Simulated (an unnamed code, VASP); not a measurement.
**InF3 (R-3c) in two plane-wave programs**

Wanted: the spread between two codes on one cell, functional and k mesh. Of the first pair: The structure shown is the start of the unnamed-code relaxation below; VASP solves that cell, so the two are compared at the walk's first step.

Program: the unnamed code. Level of theory: plane waves, with VASP 6.6.1 beside it; PBEsol. Results are calculated unless marked as measured.

### 1. Starting point

The cell holds 144 atoms: 36 In and 108 F. Its edges and angles: a = 16.181 Å, b = 16.181 Å, c = 11.500 Å, α = 62.0°, β = 62.0°, γ = 60.0°.

### 2. The unnamed code: relaxation, PBEsol

The unnamed code runs on its default PAW (the set named soft_2) files.

The two programs are compared at the cell with which this relaxation starts, whose forces are those of its first step.

Contents of input.yaml:

```yaml
crystal:
  lattice:
    - [-8.0903090412, 14.0128263084, 0.0]
    - [-16.1806180825, 0.0, 0.0]
    - [-5.3935393608, 3.1139614019, 9.6680045502]
  atoms:
    - { symbol: In, position: [0.0, 0.0, 0.0] }
    - { symbol: In, position: [0.1666666667, 0.1666666667, 0.25] }
    - { symbol: F, position: [0.1244468943, 0.0422197724, 0.375] }
    - { symbol: F, position: [0.0422197724, 0.25, 0.375] }
    - { symbol: F, position: [0.0833333333, 0.208886439, 0.125] }
    - { symbol: F, position: [0.291113561, 0.0833333333, 0.125] }
    - { symbol: F, position: [0.208886439, 0.291113561, 0.125] }
    - { symbol: F, position: [0.25, 0.1244468943, 0.375] }
    - { symbol: In, position: [0.0, 0.0, 0.5] }
    - { symbol: In, position: [0.1666666667, 0.1666666667, 0.75] }
    - { symbol: F, position: [0.1244468943, 0.0422197724, 0.875] }
    - { symbol: F, position: [0.0422197724, 0.25, 0.875] }
    - { symbol: F, position: [0.0833333333, 0.208886439, 0.625] }
    - { symbol: F, position: [0.291113561, 0.0833333333, 0.625] }
    - { symbol: F, position: [0.208886439, 0.291113561, 0.625] }
    - { symbol: F, position: [0.25, 0.1244468943, 0.875] }
    - { symbol: In, position: [0.0, 0.3333333333, 0.0] }
    - { symbol: In, position: [0.1666666667, 0.5, 0.25] }
    - { symbol: F, position: [0.1244468943, 0.3755531057, 0.375] }
    - { symbol: F, position: [0.0422197724, 0.5833333333, 0.375] }
    - { symbol: F, position: [0.0833333333, 0.5422197724, 0.125] }
    - { symbol: F, position: [0.291113561, 0.4166666667, 0.125] }
    - { symbol: F, position: [0.208886439, 0.6244468943, 0.125] }
    - { symbol: F, position: [0.25, 0.4577802276, 0.375] }
    - { symbol: In, position: [0.0, 0.3333333333, 0.5] }
    - { symbol: In, position: [0.1666666667, 0.5, 0.75] }
    - { symbol: F, position: [0.1244468943, 0.3755531057, 0.875] }
    - { symbol: F, position: [0.0422197724, 0.5833333333, 0.875] }
    - { symbol: F, position: [0.0833333333, 0.5422197724, 0.625] }
    - { symbol: F, position: [0.291113561, 0.4166666667, 0.625] }
[... 108 atom lines left out ...]
    - { symbol: F, position: [0.791113561, 0.708886439, 0.875] }
    - { symbol: F, position: [0.708886439, 0.9166666667, 0.875] }
    - { symbol: F, position: [0.75, 0.8755531057, 0.625] }
    - { symbol: F, position: [0.9577802276, 0.75, 0.625] }
    - { symbol: F, position: [0.8755531057, 0.9577802276, 0.625] }
    - { symbol: F, position: [0.9166666667, 0.791113561, 0.875] }
basis:
  ecutwfc: 420
  xc_grid: 2
hamiltonian:
  xc: pbesol
kpoints:
  mp_grid: { grid: [1, 1, 1] }
scf:
  occupations: { method: fermi_dirac, width: 0.01 }
  max_iter: 100
  lower_state_search: "off"
output:
  forces: true
relax:
  f_tol: 0.015
  max_steps: 60
  escape_saddle: false
checkpoint:
  write: "../pristine.symmetric.run"
  compress: false
  write_wavefunctions: false
  write_every: 100000
```

Started as:

```console
> dft run input.yaml --threads 32 --pin off --max-ram 131891MiB --backend cuda --events-out ev --progress --plain --runs-dir out
```

Numbers of over 12 decimals in the logs are rounded to 6 here.

The log of the run:

```text
Engine: dft, aarch64-unknown-linux-gnu
Pseudopotentials: kind: paw
Pseudopotential: In, paw, valence charge 13, recommended cutoff 420 eV (normal), In.paw
Pseudopotential: F, paw, valence charge 7, recommended cutoff 420 eV (normal), F.paw
Functional definition: PBEsol
  exchange = pbesol_x
  correlation = pbesol_c
device memory: the entry about to start is reckoned to put 6.3 GiB on a device that reports 182.5 GiB free
GPU FFT provider: cuFFT
GPU libraries: cuBLAS 13.8.1, cuFFT 12.4.0, cuSOLVER 12.3.2
GPU matrix products: emulated (plane waves: as basis.precision tells), large ones in fixed point in workspaces of 1.00 GiB
Crystal: 144 atoms, lattice volume = 2192.087 Å³
Basis set: ecut = 420 eV, 42811 PW (Γ), exchange–correlation on 240×240×160 points (8 copies of the dense FFT grid, shifted against one another)
Bands: 756, of which v1, the nominal top of the filled ones, is band 612 counted from 1 (611 counted from 0)
Symmetry: 72 space group operations
Space group: R-3c (ITA 167), of the structure as read, at distance tolerance 1.3e-4 Å
k-points: 1
Non-local potential: In, projectors of the file, l = 0: 2, l = 1: 2, l = 2: 2, l = 3: 2
Non-local potential: F, projectors of the file, l = 0: 2, l = 1: 2, l = 2: 1
PAW form: soft (Blöchl's): semilocal exchange-correlation on the pseudo side does not see the compensation charge
PAW frozen core: In, regenerated for the run's functional, and the local potential with it (the file was generated under x = pbe(κ = 0.804, μ = 0.219515), c = pbe(β = 0.066725))
PAW frozen core: F, regenerated for the run's functional, and the local potential with it (the file was generated under x = pbe(κ = 0.804, μ = 0.219515), c = pbe(β = 0.066725))
PAW one-centre angular grid: In, 590 points (default); XC on 64 Gauss nodes
PAW one-centre angular grid: F, 110 points (default); XC on 64 Gauss nodes
Initial density: superposition of atomic densities (neutral atoms: chi_scale 0, normalization atom), corrected by the library's trained network
Initial wavefunctions: pseudopotential atomic-orbital guess
GPU buffer pool allocated for 1152000 grid points (all kernels)
GPU transforms: local potential and band sums: pruned to the plane-wave sphere, on 120×120×80
Functional: x = pbesol(κ = 0.804, μ = 0.123457), c = pbesol(β = 0.046)
SCF iter   1: F=—  HF=-285420.369025 eV  |Δ(HF+E_count)|=         —  Δρ=1.35e-2  dr2=2.38e0  Hψ=2916
preconditioner: auto → Resta (q_TF=auto, 2.476 Å⁻¹)  ε∞=3.4  [insulator: Δε(μ)=4.083 eV  Ē_g=17.981 eV  σ=0.010 eV  W_gap=1.00  n_scr=554 (ndim 8)  ℏωp=27.7 eV  f_vac=0.221  D(μ)=0.00/eV (n_scr^D=0)  ε∞_Penn≈3.4]
SCF iter   2: F=—  HF=-285419.697796 eV  |Δ(HF+E_count)|=   6.71e-1  Δρ=2.27e-3  dr2=4.82e-2  Hψ=1454
SCF iter   3: F=—  HF=-285419.692363 eV  |Δ(HF+E_count)|=   5.43e-3  Δρ=7.50e-4  dr2=7.86e-3  Hψ=1229
SCF iter   4: F=—  HF=-285419.696341 eV  |Δ(HF+E_count)|=   3.98e-3  Δρ=2.06e-4  dr2=6.38e-4  Hψ=801
SCF iter   5: F=—  HF=-285419.692975 eV  |Δ(HF+E_count)|=   3.37e-3  Δρ=3.00e-5  dr2=1.65e-5  Hψ=1384
SCF iter   6: F=—  HF=-285419.692994 eV  |Δ(HF+E_count)|=   1.81e-5  Δρ=3.28e-5  dr2=1.44e-5  Hψ=2042
SCF iter   7: F=-285419.692992 eV  HF=-285419.692991 eV  |Δ(HF+E_count)|=   2.46e-6  Δρ=3.06e-6  dr2=2.62e-7  Hψ=2360
SCF 1 converged in 7 iterations: F = -285419.692992 eV  dr2 = 2.62e-7
  greatest PAW one-centre occupation: 0.993 electrons in one spin orbital (limit 2), on the In atom at site 137 (counted from 0), in its partial waves of l = 2
relax step   1: F+E_penalty+E_count = -285419.69299160 eV  Δ(F+E_penalty+E_count) = +0.000e0 eV  max|allowed force component| = 1.744e-3 eV/Å  Δτ_max = 0.0000 Å  (7 SCF iters, dr2 threshold 5.63e-6 eV, accepted)
device memory: the entry about to start is reckoned to put 6.0 GiB (of the 6.3 GiB reckoned in all, the device holds 0.2 GiB already) on a device that reports 182.2 GiB free
GPU FFT provider: cuFFT
GPU libraries: cuBLAS 13.8.1, cuFFT 12.4.0, cuSOLVER 12.3.2
GPU matrix products: emulated (plane waves: as basis.precision tells), large ones in fixed point in workspaces of 1.00 GiB
Initial density: handed on by an earlier stage of this run
Initial wavefunctions: those handed on with the density
GPU buffer pool allocated for 1152000 grid points (all kernels)
GPU transforms: local potential and band sums: pruned to the plane-wave sphere, on 120×120×80
iter 1 solved again at ethr=2.17e-11 eV; its pass at ethr=3.10e-3 eV (dr2=2.66e-7 eV) is discarded
SCF iter   1: F=—  HF=-285419.692854 eV  |Δ(HF+E_count)|=         —  Δρ=3.07e-6  dr2=2.63e-7  Hψ=1756
preconditioner: auto → Resta (q_TF=auto, 2.476 Å⁻¹)  ε∞=3.4  [insulator: Δε(μ)=4.224 eV  Ē_g=18.061 eV  σ=0.010 eV  W_gap=1.00  n_scr=554 (ndim 8)  ℏωp=27.7 eV  f_vac=0.220  D(μ)=0.00/eV (n_scr^D=0)  ε∞_Penn≈3.4]
SCF iter   2: F=—  HF=-285419.692991 eV  |Δ(HF+E_count)|=   1.38e-4  Δρ=1.78e-6  dr2=1.17e-7  Hψ=924
SCF iter   3: F=-285419.692992 eV  HF=-285419.692992 eV  |Δ(HF+E_count)|=   2.78e-7  Δρ=1.46e-6  dr2=3.75e-8  Hψ=1696
SCF 2 converged in 3 iterations: F = -285419.692992 eV  dr2 = 3.75e-8
relax step   2: F+E_penalty+E_count = -285419.69299174 eV  Δ(F+E_penalty+E_count) = -1.417e-7 eV  max|allowed force component| = 1.751e-3 eV/Å  Δτ_max = 0.0000 Å  (3 SCF iters, accepted)
SCF converged after 3 iterations
Free energy (F): -285419.692992 eV
Harris-Foulkes:  -285419.692992 eV  (|F-HF|=1.66e-8)
Internal energy: -285419.692992 eV  (E = F + TS)
E sigma→0 (E₀):  -285419.692992 eV
Fermi energy:    2.976491 eV
--- Per-component energies (eV) ---
  E_band       = -7696.380939
  E_kinetic    = 31052.572291
  E_local      = -119442.900747  (includes V_loc(G=0)·N_el)
  E_nonlocal   = 21447.464314
  E_hartree    = 46039.737630
  E_xc         = -16021.201742
  E_vxc        = -14360.348172  (∫ρ·V_xc dr)
  E_paw        = -168251.749197  (= ΣΔE_a)
  E_vpaw       = -18472.859853  (= ΣTr[D̂ρ^β])
  E_aug_tail   = 0.221416  (compensation charges beyond the density's cutoff)
  E_ewald      = -80256.913253
  E_core_change = 13.076295  (= ΣΔE_core)
  E_smearing   = -0.000000  (= −TS)
  E_closure    = -0.000000  (closes the sum)
  Σ components = -285419.692992   (vs F -285419.692992, Δ=0.00e0)
--- Forces (eV/Å), atoms counted from 1 ---
  atom   1  In     0.00000000    -0.00000000     0.00000000
  atom   2  In     0.00000000     0.00000000     0.00000000
  atom   3  F     -0.00028979    -0.00050192     0.00000000
  atom   4  F     -0.00092092    -0.00175124     0.00001223
  atom   5  F      0.00105615     0.00167316     0.00001223
  atom   6  F      0.00092092     0.00175124    -0.00001223
  [... 138 more lines of this table ...]
  max |Σ_I F_I| component: 2.13e-17 eV/Å
--- Relaxed structure (2 steps of the walk, 2 accepted, 0 SCFs on fresh bases) ---
  F+E_penalty+E_count = -285419.69299174 eV   max|allowed force component| = 1.751e-3 eV/Å
  atoms:
    - { symbol: In, position: [0.0, 0.0, 0.0] }
    - { symbol: In, position: [0.166667, 0.166667, 0.25] }
    - { symbol: F, position: [0.124447, 0.042220, 0.375000] }
    - { symbol: F, position: [0.042220, 0.250000, 0.375] }
    - { symbol: F, position: [0.083333, 0.208886, 0.125000] }
    - { symbol: F, position: [0.291114, 0.083333, 0.125000] }
  [... 138 more lines of this table ...]
```

The job ended after 2.2 s (1 × NVIDIA GB200 with 32 threads of Arm Neoverse V2, shared host; peak memory 1.6 GiB).

### 3. VASP: single point, PBEsol, start cell, pair 1

The same cell, functional, mesh and smearing now go to VASP, with its own data sets.

Lines of VASP's logs that name or quote its potential files are left out.

Contents of INCAR:

```
SYSTEM = InF3
PREC = Accurate
ENCUT = 520
EDIFF = 1E-06
NELM = 120
ISMEAR = -1
SIGMA = 0.01
LREAL = Auto
ALGO = Normal
GGA = PS
NBANDS = 712
LORBIT = 11
LWAVE = .FALSE.
LCHARG = .FALSE.
ISIF = 2
LASPH = .TRUE.
GGA_COMPAT = .FALSE.
EFERMI = MIDGAP
```

Contents of POSCAR:

```
InF3
1.0
   -8.0903090412     14.0128263084      0.0000000000
  -16.1806180825      0.0000000000      0.0000000000
   -5.3935393608      3.1139614019      9.6680045502
In F
36 108
Direct
    0.0000000000      0.0000000000      0.0000000000
    0.1666694473      0.1666937841      0.2499998823
    0.0000014295      0.0000135980      0.4999997647
    0.1666708768      0.1666455798      0.7499996470
    0.0000000000      0.3333618019      0.0000000000
    0.1666694473      0.4999937837      0.2499998823
    0.0000014295      0.3333135975      0.4999997647
    0.1666708768      0.5000073817      0.7499996470
    0.0000000000      0.6666618015      0.0000000000
    0.1666694473      0.8333555856      0.2499998823
    0.0000014295      0.6666753994      0.4999997647
    0.1666708768      0.8333073813      0.7499996470
    0.3333374651      0.0000121684      0.0000000000
    0.5000069124      0.1666441502      0.2499998823
    0.3333388946      0.0000257664      0.4999997647
    0.5000083419      0.1666577482      0.7499996470
    0.3333374651      0.3333121680      0.0000000000
    0.5000069124      0.5000059521      0.2499998823
    0.3333388946      0.3333257660      0.4999997647
    0.5000083419      0.5000195501      0.7499996470
    0.3333374651      0.6666739699      0.0000000000
    0.5000069124      0.8333059517      0.2499998823
    0.3333388946      0.6666875679      0.4999997647
    0.5000083419      0.8333195497      0.7499996470
    0.6666749301      0.0000243368      0.0000000000
    0.8333443774      0.1666563187      0.2499998823
    0.6666763597      0.9999761325      0.4999997647
    0.8333458070      0.1666699166      0.7499996470
    0.6666749301      0.3333243364      0.0000000000
    0.8333443774      0.5000181206      0.2499998823
[... 108 atom lines left out ...]
    0.7910698218      0.7088960973      0.8750513052
    0.7088594258      0.9166821963      0.8750513052
    0.7499995907      0.8755556807      0.6250514228
    0.9577378396      0.7499939362      0.6250514228
    0.8755274436      0.9577800351      0.6250514228
    0.9166690380      0.7910847702      0.8750513052
```

Contents of KPOINTS:

```
Automatic mesh
0
Gamma
1 1 1
0 0 0
```

Potentials, in the order of the species: In_d and F (PBE family, release 64).

Started as:

```console
> export OMP_NUM_THREADS=4
> mpirun -np 1 vasp_gam
```

The log of the run:

```text
[banner, memory and clock lines left out]
running    1 mpi-ranks, on    1 nodes
[...]
Offloading initialized ...    1 GPUs detected
[...]
|                                                                             |
|               ----> ADVICE to this user running VASP <----                  |
|                                                                             |
|     You enforced a specific xc type in the INCAR file but a different       |
|     [... a line on the potential file left out ...]
|     I HOPE YOU KNOW WHAT YOU ARE DOING!                                     |
|                                                                             |

 LDA part: xc-table for (Slater+PW92), standard interpolation
 POSCAR, INCAR and KPOINTS ok, starting setup
[...]
entering main loop
       N       E                     dE             d eps       ncg     rms          rms(c)
DAV:   1     0.331652933628E+05    0.33165E+05   -0.53608E+05  1424   0.241E+03
DAV:   2     0.725010178711E+04   -0.25915E+05   -0.25001E+05  1632   0.760E+02
DAV:   3     0.183470578920E+03   -0.70666E+04   -0.67741E+04  1560   0.367E+02
DAV:   4    -0.719567564926E+03   -0.90304E+03   -0.89015E+03  1928   0.137E+02
[...]
DAV:  13    -0.677050531273E+03   -0.56722E-04   -0.15522E-04  2016   0.279E-02    0.431E-02
DAV:  14    -0.677050530614E+03    0.65906E-06   -0.12011E-05  1904   0.130E-02    0.324E-02
DAV:  15    -0.677050530145E+03    0.46872E-06   -0.58020E-06  1304   0.495E-03
   1 F= -.67705053E+03 E0= -.67705053E+03  d E =0.000000E+00
```

From OUTCAR (step 3):

```text
  FREE ENERGIE OF THE ION-ELECTRON SYSTEM (eV)
  ---------------------------------------------------
  free  energy   TOTEN  =      -677.0505301449 eV

  energy  without entropy=     -677.0505301449  energy(sigma->0) =     -677.05053014
```

The run ends at a pressure of 0.36 GPa, with forces up to 0.040 eV/Å.

### 4. Side by side

Known differences besides the potentials themselves: the cutoff is 420 eV in the unnamed code and 520 eV in VASP (PREC = Accurate, projectors in real space); the unnamed code makes its cores anew for this functional, VASP keeps those of its PBE data sets. Total energies have different zeros and are not compared.

The largest component of a force difference here is 36 meV/Å.

### 5. The unnamed code: relaxation, PBEsol

This run makes the geometry at which the two programs are then compared.

The structure compared here is the end of the unnamed-code relaxation.

This is the run of step 2 again, met here at its other cell.

### 6. VASP: single point, PBEsol, relaxed atoms in a fixed cell, pair 2

The same cell, functional, mesh and smearing now go to VASP, with its own data sets.

INCAR is that of step 3.

Contents of POSCAR:

```
InF3
1.0
   -8.0903090412     14.0128263084      0.0000000000
  -16.1806180825      0.0000000000      0.0000000000
   -5.3935393608      3.1139614019      9.6680045502
In F
36 108
Direct
    0.0000000000      0.0000000000      0.0000000000
    0.1666700000      0.1666700000      0.2500000000
    0.0000000000      0.0000000000      0.5000000000
    0.1666700000      0.1666700000      0.7500000000
    0.0000000000      0.3333300000      0.0000000000
    0.1666700000      0.5000000000      0.2500000000
    0.0000000000      0.3333300000      0.5000000000
    0.1666700000      0.5000000000      0.7500000000
    0.0000000000      0.6666700000      0.0000000000
    0.1666700000      0.8333300000      0.2500000000
    0.0000000000      0.6666700000      0.5000000000
    0.1666700000      0.8333300000      0.7500000000
    0.3333300000      0.0000000000      0.0000000000
    0.5000000000      0.1666700000      0.2500000000
    0.3333300000      0.0000000000      0.5000000000
    0.5000000000      0.1666700000      0.7500000000
    0.3333300000      0.3333300000      0.0000000000
    0.5000000000      0.5000000000      0.2500000000
    0.3333300000      0.3333300000      0.5000000000
    0.5000000000      0.5000000000      0.7500000000
    0.3333300000      0.6666700000      0.0000000000
    0.5000000000      0.8333300000      0.2500000000
    0.3333300000      0.6666700000      0.5000000000
    0.5000000000      0.8333300000      0.7500000000
    0.6666700000      0.0000000000      0.0000000000
    0.8333300000      0.1666700000      0.2500000000
    0.6666700000      0.0000000000      0.5000000000
    0.8333300000      0.1666700000      0.7500000000
    0.6666700000      0.3333300000      0.0000000000
    0.8333300000      0.5000000000      0.2500000000
[... 108 atom lines left out ...]
    0.7911100000      0.7088900000      0.8750000000
    0.7088900000      0.9166700000      0.8750000000
    0.7500000000      0.8755500000      0.6250000000
    0.9577800000      0.7500000000      0.6250000000
    0.8755500000      0.9577800000      0.6250000000
    0.9166700000      0.7911100000      0.8750000000
```

KPOINTS is that of step 3.

The log of the run:

```text
[banner, memory and clock lines left out]
running    1 mpi-ranks, on    1 nodes
[...]
Offloading initialized ...    1 GPUs detected
[...]
[... a notice as in an earlier step ...]

 LDA part: xc-table for (Slater+PW92), standard interpolation
 POSCAR, INCAR and KPOINTS ok, starting setup
[...]
entering main loop
       N       E                     dE             d eps       ncg     rms          rms(c)
DAV:   1     0.332221260237E+05    0.33222E+05   -0.53603E+05  1424   0.241E+03
DAV:   2     0.725095329770E+04   -0.25971E+05   -0.25055E+05  1640   0.760E+02
DAV:   3     0.202575770890E+03   -0.70484E+04   -0.67588E+04  1536   0.367E+02
DAV:   4    -0.714186858368E+03   -0.91676E+03   -0.90123E+03  1920   0.137E+02
[...]
DAV:  12    -0.677050287945E+03   -0.82285E-03   -0.81395E-04  1720   0.501E-02    0.831E-02
DAV:  13    -0.677050311661E+03   -0.23715E-04   -0.66152E-05  2120   0.167E-02    0.471E-02
DAV:  14    -0.677050311005E+03    0.65618E-06   -0.40876E-06  1208   0.577E-03
   1 F= -.67705031E+03 E0= -.67705031E+03  d E =0.000000E+00
```

Hardware: 1 × NVIDIA H100 80GB HBM3 (shared with other runs) with 1 MPI rank × 4 threads of AMD EPYC 7R13 (Zen 3), shared host.

From OUTCAR (step 6):

```text
  FREE ENERGIE OF THE ION-ELECTRON SYSTEM (eV)
  ---------------------------------------------------
  free  energy   TOTEN  =      -677.0503110047 eV

  energy  without entropy=     -677.0503110047  energy(sigma->0) =     -677.05031100
```

The run ends at a pressure of 0.36 GPa, with forces up to 0.034 eV/Å.

### 7. Differences

The two programs side by side:

| quantity | unnamed code | VASP | difference |
| --- | --- | --- | --- |
| gap on the k mesh (eV) | 4.224 | 4.193 | +0.031 |

A gap on the mesh is an upper bound, since the band edges may lie between its points.

### 8. Results

| Quantity | Value |
| --- | --- |
| r.m.s. force difference (single point, PBEsol, start cell, pair 1) | 17 meV/Å |
| difference in gap on the k mesh (single point, PBEsol, relaxed atoms in a fixed cell, pair 2) | 0.031 eV |

In words: The r.m.s. force difference is 17 meV/Å (single point, PBEsol, start cell, pair 1), beyond the 12 meV/Å picked in this series as the mark of a large difference. What causes the difference of the single point, PBEsol, start cell, pair 1 pair stays open here. How closely two codes agree says nothing of how well the functional describes the real material.

[Lines on the potential files, build, host, timing and source positions are cut from VASP's logs without a mark.]

[Logs are printed without paths, hosts, clocks, repeated set-up lines and the standing remarks that a program may print on its own settings, such as how far it seeks lower states.]

[Hosts, paths, dates, database ids (printed as entryN), source tags and the programs' standing remarks are cut or masked in the printed files.]

[VASP runs that did not converge can be left out without a line of their own.]
